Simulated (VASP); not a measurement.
# CdSe in VASP: further runs

CdSe is run at these levels: r2SCAN; tasks: single point, relaxation of cell and atoms.

Everything below comes from runs of VASP 6.6.1. Logs are shortened: lines on timing, memory, paths and dates and some standing lists are left out, and cuts for length are marked.

### 1 The cell of the first run

Symmetry: F-43m, No. 216, cubic system. Conventional cell: a = 6.134 Å, b = 6.134 Å, c = 6.134 Å, α = 90.00°, β = 90.00°, γ = 90.00°. Within 3.5 Å of Cd (site symmetry -43m) lie 4 Se at 2.66 Å. Se (site symmetry -43m) has 4 Cd at 2.66 Å within 3.5 Å.

### 2 Single point, r2SCAN

Input file POSCAR:

```
CdSe
1.0
    0.0000000000      3.0669793905      3.0669793905
    3.0669793905      0.0000000000      3.0669793905
    3.0669793905      3.0669793905      0.0000000000
Cd Se
1 1
Direct
    0.0000000000      0.0000000000      0.0000000000
    0.2500000000      0.2500000000      0.2500000000
```

Input file INCAR.step1:

```
PREC = Accurate ; ENCUT = 520
ISMEAR = 0 ; SIGMA = 0.01
LREAL = F ; LASPH = T
NELM = 80 ; NBANDS = 16
GGA = PE ; ALGO = Normal
EDIFF = 1E-4 ; LWAVE = T
LCHARG = F
```

Input file INCAR.step2:

```
PREC = Accurate ; ENCUT = 520
EDIFF = 1E-6 ; ISMEAR = 0
SIGMA = 0.01 ; LREAL = F
LASPH = T ; NELM = 80
ALGO = Normal ; ISIF = 2
LWAVE = F ; LCHARG = T
METAGGA = R2SCAN ; LMIXTAU = T
LELF = T ; LVHAR = T
NBANDS = 16 ; ISTART = 1
```

Input file KPOINTS:

```
regular mesh
0
Gamma
  6 6 6
```

Potentials or basis: VASP PAW PBE potentials, release 64 (Cd, Se).

Command:

```
$ cat potpaw_PBE.64/Cd/POTCAR potpaw_PBE.64/Se/POTCAR > POTCAR
$ cp INCAR.step1 INCAR
$ mpirun -np 1 vasp_std > vasp.out
$ cp INCAR.step2 INCAR
$ mpirun -np 1 vasp_std > vasp.out
```

OUTCAR:

```text
PREC = Accurate
   ENCUT = 520
   EDIFF = 1E-6
   ISMEAR = 0
   LREAL = F
   LASPH = T
   NELM = 80
   ISIF = 2
   METAGGA = R2SCAN
   ISTART = 1

 ion  position               nearest neighbor table
   1  0.000  0.000  0.000-   2 2.66   2 2.66   2 2.66   2 2.66
   2  0.250  0.250  0.250-   1 2.66   1 2.66   1 2.66   1 2.66

  LATTYP: Found a face centered cubic cell.
 ALAT       =     6.1339587810

  Lattice vectors:

 A1 = (   0.0000000000,   3.0669793905,   3.0669793905)
 A2 = (   3.0669793905,   0.0000000000,   3.0669793905)
 A3 = (   3.0669793905,   3.0669793905,   0.0000000000)

Analysis of symmetry for initial positions (statically):
=====================================================================
 Subroutine PRICEL returns:
 Original cell was already a primitive cell.

 Routine SETGRP: Setting up the symmetry group for a
 face centered cubic supercell.

 Subroutine GETGRP returns: Found 24 space group operations
 (whereof 24 operations were pure point group operations)
 out of a pool of 48 trial point group operations.

The static configuration has the point symmetry T_d .

Analysis of symmetry for dynamics (positions and initial velocities):
=====================================================================
 Subroutine PRICEL returns:
 Original cell was already a primitive cell.

 Routine SETGRP: Setting up the symmetry group for a
 face centered cubic supercell.

 Subroutine GETGRP returns: Found 24 space group operations
 (whereof 24 operations were pure point group operations)
 out of a pool of 48 trial point group operations.

The dynamic configuration has the point symmetry T_d .

 Subroutine INISYM returns: Found 24 space group operations
 (whereof 24 operations are pure point group operations),
 and found     1 'primitive' translations

----------------------------------------------------------------------------------------

                                     Primitive cell

  volume of cell :      57.6982

  direct lattice vectors                    reciprocal lattice vectors
     0.000000000  3.066979390  3.066979390    -0.163026854  0.163026854  0.163026854
     3.066979390  0.000000000  3.066979390     0.163026854 -0.163026854  0.163026854
     3.066979390  3.066979390  0.000000000     0.163026854  0.163026854 -0.163026854

  length of vectors
     4.337363850  4.337363850  4.337363850     0.282370793  0.282370793  0.282370793

  position of ions in fractional coordinates (direct lattice)
     0.000000000  0.000000000  0.000000000
     0.250000000  0.250000000  0.250000000

  ion indices of the primitive-cell ions
   primitive index   ion index
                 1           1
                 2           2

----------------------------------------------------------------------------------------

 KPOINTS: regular mesh

Automatic generation of k-mesh.
 Grid dimensions read from file:
 generate k-points for:    6    6    6

 Generating k-lattice:

  Cartesian coordinates                     Fractional coordinates (reciprocal lattice)
    -0.027171142  0.027171142  0.027171142     0.166666667  0.000000000  0.000000000
     0.027171142 -0.027171142  0.027171142     0.000000000  0.166666667  0.000000000
     0.027171142  0.027171142 -0.027171142     0.000000000  0.000000000  0.166666667

  Length of vectors
     0.047061799  0.047061799  0.047061799

  Shift w.r.t. Gamma in fractional coordinates (k-lattice)
     0.000000000  0.000000000  0.000000000

 Subroutine IBZKPT returns following result:
 ===========================================

 Found     16 irreducible k-points:

 Following reciprocal coordinates:
            Coordinates               Weight
  0.000000  0.000000  0.000000      1.000000
  0.166667  0.000000  0.000000      8.000000
  0.333333  0.000000  0.000000      8.000000
  0.500000  0.000000  0.000000      4.000000
  0.166667  0.166667  0.000000      6.000000
  0.333333  0.166667  0.000000     24.000000
[... 8 lines left out ...]
 -0.333333  0.333333  0.166667     24.000000
 -0.333333  0.500000  0.166667     12.000000
   k-points           NKPTS =     16   k-points in BZ     NKDIM =     16   number of bands    NBANDS=     16
   number of dos      NEDOS =    301   number of ions     NIONS =      2
   total plane-waves  NPLWV =  32768
   dimension x,y,z NGX =    32 NGY =   32 NGZ =   32
   dimension x,y,z NGXF=    64 NGYF=   64 NGZF=   64
   ions per type =               1   1
   NGX,Y,Z   is equivalent  to a cutoff of  12.27, 12.27, 12.27 a.u.
   NGXF,Y,Z  is equivalent  to a cutoff of  24.53, 24.53, 24.53 a.u.
 SYSTEM =  unknown system
   PREC   = accura    normal or accurate (medium, high low for compatibility)
   ISTART =      1    job   : 0-new  1-cont  2-samecut
   ICHARG =      0    charge: 1-file 2-atom 10-const
   ISPIN  =      1    spin polarized calculation?
   LNONCOLLINEAR =      F non collinear calculations
   LSORBIT =      F    spin-orbit coupling
   LASPH  =      T    aspherical Exc in radial PAW
   ENCUT  =  520.0 eV  38.22 Ry    6.18 a.u.   8.06  8.06  8.06*2*pi/ulx,y,z
   NELM   =     80;   NELMIN=  2; NELMDL=  0     # of ELM steps
   EDIFF  = 0.1E-05   stopping-criterion for ELM
   LREAL  =      F    real-space projection
   EDIFFG = 0.1E-04   stopping-criterion for IOM
   NSW    =      0    number of steps for IOM
   IBRION =     -1    ionic relax: 0-MD 1-quasi-New 2-CG
   NFREE  =      0    steps in history (QN), initial steepest desc. (CG)
   ISIF   =      2    stress and relaxation
   ISYM   =      2    0-nonsym 1-usesym 2-fastsym
   POTIM  = 0.5000    time-step for ionic-motion
   TEBEG  =    0.0;   TEEND  =   0.0 temperature during run
   PSTRESS=    0.0 pullay stress
   NELECT =      18.0000    total number of electrons
   NUPDOWN=      -1.0000    fix difference up-down
   EMIN   =  10.00;   EMAX   =-10.00  energy-range for DOS
   EFERMI =   0.00;   METHOD = LEGACY
   ISMEAR =     0;   SIGMA  =   0.01  broadening in eV -4-tet -1-fermi 0-gaus
   EFERMI_NEDOS =   21; number of points for ismear=-14 and -15
   IALGO  =     38    algorithm
   IMIX   =      4    mixing-type and parameters
     AMIX     =   0.40;   BMIX     =  1.00
     AMIX_MAG =   1.60;   BMIX_MAG =  1.00
  volume/ion in A,a.u.               =      28.85       194.68
  Fermi-wavevector in a.u.,A,eV,Ry     =   1.110311  2.098184 16.773146  1.232791
  Thomas-Fermi vector in A             =   2.246861
   LORBIT       =      0    0 simple, 1 ext, 2 COOP (PROOUT), +10 PAW based schemes
   METAGGA = R2SCAN    functional components
   LHFCALC =     F    Hartree Fock is set to
   AEXX    =    0.0000 exact exchange contribution
   IVDW    =     0    specifies the selected vdW correction
   LEPSILON=     F    determine dielectric tensor
   LRPA    =     F    only Hartree local field effects (RPA)
 non-spin polarized calculation
 Gauss-broadening in eV      SIGMA  =   0.01
  energy-cutoff  :      520.00
  volume of cell :       57.70
 maximum number of plane-waves:      1588
   NGX = 17   NGY = 17   NGZ = 17

 number of electron      18.0000008 magnetization

 Free energy of the ion-electron system (eV)
  ---------------------------------------------------
  ext. energy  EPLUGINS =         0.00000000
  ---------------------------------------------------
  free energy    TOTEN  =       -35.91292148 eV

  energy without entropy =      -35.91292148  energy(sigma->0) =      -35.91292148

 E-fermi :   0.5479     XC(G=0):  -9.3060

 val. band max:        0.4466042434   @ k =   0.0000   0.0000   0.0000
 cond. band min:       1.4744222729   @ k =   0.0000   0.0000   0.0000
 fundamental gap:      1.0278180295
 Fermi energy:         0.5478746342

 k-point     1 :       0.0000    0.0000    0.0000
  band No.  band energies     occupation
      1     -12.4285      2.00000
      2      -7.6408      2.00000
      3      -7.6408      2.00000
      4      -7.6408      2.00000
      5      -7.2675      2.00000
      6      -7.2675      2.00000
[... 8 lines left out ...]
     15      12.0386      0.00000
     16      12.0386      0.00000

 k-point     2 :       0.1667    0.0000    0.0000
  band No.  band energies     occupation
      1     -12.3401      2.00000
      2      -7.6125      2.00000
      3      -7.6125      2.00000
      4      -7.5489      2.00000
      5      -7.2681      2.00000
      6      -7.2681      2.00000
[... 8 lines left out ...]
     15      11.0458      0.00000
     16      11.4066      0.00000

 k-point     3 :       0.3333    0.0000    0.0000
  band No.  band energies     occupation
      1     -12.1608      2.00000
      2      -7.5647      2.00000
      3      -7.5647      2.00000
      4      -7.2579      2.00000
      5      -7.2579      2.00000
      6      -7.2478      2.00000
[... 8 lines left out ...]
     15      11.5172      0.00000
     16      11.5172      0.00000

 k-point     4 :       0.5000    0.0000    0.0000
  band No.  band energies     occupation
      1     -12.0704      2.00000
      2      -7.5468      2.00000
      3      -7.5468      2.00000
      4      -7.2453      2.00000
      5      -7.2453      2.00000
      6      -6.9818      2.00000
[... 8 lines left out ...]
     15      13.1696      0.00000
     16      13.1696      0.00000
[... 172 lines left out ...]
 k-point    14 :       0.5000    0.3333    0.1667
  band No.  band energies     occupation
      1     -12.0449      2.00000
      2      -7.4957      2.00000
      3      -7.4865      2.00000
      4      -7.3309      2.00000
      5      -7.2418      2.00000
      6      -7.0329      2.00000
[... 8 lines left out ...]
     15      13.1632      0.00000
     16      14.1256      0.00000

 k-point    15 :      -0.3333    0.3333    0.1667
  band No.  band energies     occupation
      1     -11.9867      2.00000
      2      -7.4860      2.00000
      3      -7.4621      2.00000
      4      -7.2972      2.00000
      5      -7.2563      2.00000
      6      -6.8526      2.00000
[... 8 lines left out ...]
     15      12.8903      0.00000
     16      14.0350      0.00000

 k-point    16 :      -0.3333    0.5000    0.1667
  band No.  band energies     occupation
      1     -11.9583      2.00000
      2      -7.4501      2.00000
      3      -7.4358      2.00000
      4      -7.3297      2.00000
      5      -7.2405      2.00000
      6      -6.8269      2.00000
[... 8 lines left out ...]
     15      13.8387      0.00000
     16      13.9989      0.00000

------------------------ aborting loop because EDIFF is reached ----------------------------------------

  FORCE on cell =-STRESS in cart. coord.  units (eV):
  Direction    XX          YY          ZZ          XY          YZ          ZX
  --------------------------------------------------------------------------------------
  -------------------------------------------------------------------------------------
  Total        0.0859316      0.0859316      0.0859316      0.0000000      0.0000000      0.0000000
  in kB        2.3861677      2.3861677      2.3861677      0.0000000      0.0000000      0.0000000
  external PRESSURE =       2.3861677 kB  Pullay stress =       0.0000000 kB

 VOLUME and BASIS-vectors are now :
 -----------------------------------------------------------------------------
  energy-cutoff  :      520.00
  volume of cell :       57.70
      direct lattice vectors                 reciprocal lattice vectors
     0.000000000  3.066979390  3.066979390    -0.163026854  0.163026854  0.163026854
     3.066979390  0.000000000  3.066979390     0.163026854 -0.163026854  0.163026854
     3.066979390  3.066979390  0.000000000     0.163026854  0.163026854 -0.163026854

 POSITION                                       TOTAL-FORCE (eV/Angst)
 -----------------------------------------------------------------------------------
      0.00000      0.00000      0.00000         0.000000      0.000000      0.000000
      1.53349      1.53349      1.53349        -0.000000     -0.000000     -0.000000
 -----------------------------------------------------------------------------------
    total drift:                               -0.000004     -0.000004     -0.000003

  FREE ENERGIE OF THE ION-ELECTRON SYSTEM (eV)
  ---------------------------------------------------
  free  energy   TOTEN  =       -35.9129214775 eV

  energy  without entropy=      -35.9129214775  energy(sigma->0) =      -35.91292148
```

It took 46 s on 1 thread of Intel Xeon Platinum 8488C (Sapphire Rapids), shared host; peak memory 0.19 GiB.

Results:

```yaml
Free_energy: -35.9129 eV
Pressure: 0.2 GPa
Band_gap_on_the_k_mesh: 1.03 eV
```

Caveat: the PAW data sets were made with another functional, which shifts forces and pressure a little.

### 3 Single point, r2SCAN (biaxial strain -0.02, free axes at [0.02832])

Input file POSCAR:

```
CdSe
1.0
    0.0000000000      3.0056398027      3.1538288884
    3.0056398027      0.0000000000      3.1538288884
    3.0056398027      3.0056398027      0.0000000000
Cd Se
1 1
Direct
    0.0000000000      0.0000000000      0.0000000000
    0.2500000000      0.2500000000      0.2500000000
```

Input file INCAR.step1:

```
ALGO = Normal
EDIFF = 1E-4
ENCUT = 520
GGA = PE
ISMEAR = 0
LASPH = True
LCHARG = False
LREAL = False
LWAVE = True
NBANDS = 16
NELM = 100
PREC = Accurate
SIGMA = 0.02
```

Input file INCAR.step2:

```
ALGO = Normal
EDIFF = 1E-6
ENCUT = 520
ISIF = 2
ISMEAR = 0
ISTART = 1
LASPH = True
LCHARG = False
LMIXTAU = True
LREAL = False
LWAVE = False
METAGGA = R2SCAN
NBANDS = 16
NELM = 100
PREC = Accurate
SIGMA = 0.02
```

Input file KPOINTS:

```
k-points
0
Gamma
  6 6 6
```

Potentials or basis: VASP PAW PBE potentials, release 64 (Cd, Se).

Command:

```
$ cat potpaw_PBE.64/Cd/POTCAR potpaw_PBE.64/Se/POTCAR > POTCAR
$ cp INCAR.step1 INCAR
$ mpirun -np 1 vasp_std > vasp.out
$ cp INCAR.step2 INCAR
$ mpirun -np 1 vasp_std > vasp.out
```

Wall time 72 s (1 thread of Intel Xeon Platinum 8488C (Sapphire Rapids), shared host); peak memory 0.2 GiB.

Results (log left out):

```yaml
Free_energy: -35.9055 eV
Pressure: 0.9 GPa
Band_gap_on_the_k_mesh: 1.00 eV
```

Stress tensor (GPa, compression positive):
```
1.15 0.00 0.00
0.00 1.15 0.00
0.00 0.00 0.27
```

Levels at points of the mesh, in eV from the valence-band top:
```tsv
k point	band 5	band 6	band 7	band 8	band 9	band 10	band 11	band 12	band 13	band 14
(0.00, 0.00, 0.00)	-7.80	-7.79	-0.17	0.00	0.00	1.00	6.43	6.43	6.45	10.20
(0.50, 0.00, 0.00)	-7.76	-7.50	-4.40	-0.90	-0.68	2.77	6.72	7.05	7.74	10.47
(0.50, 0.50, 0.00)	-7.74	-7.48	-4.26	-1.75	-1.75	3.55	4.37	9.26	10.88	10.88
(0.50, 0.00, 0.50)	-7.73	-7.41	-3.98	-1.99	-1.91	3.37	3.95	9.71	10.46	11.05
```

Caveat: the cell differs from its parent crystal (biaxial strain -0.02, free axes at [0.02832]); the PAW data sets were made with another functional, which shifts forces and pressure a little.

(Part 1 of 2 ends here.)
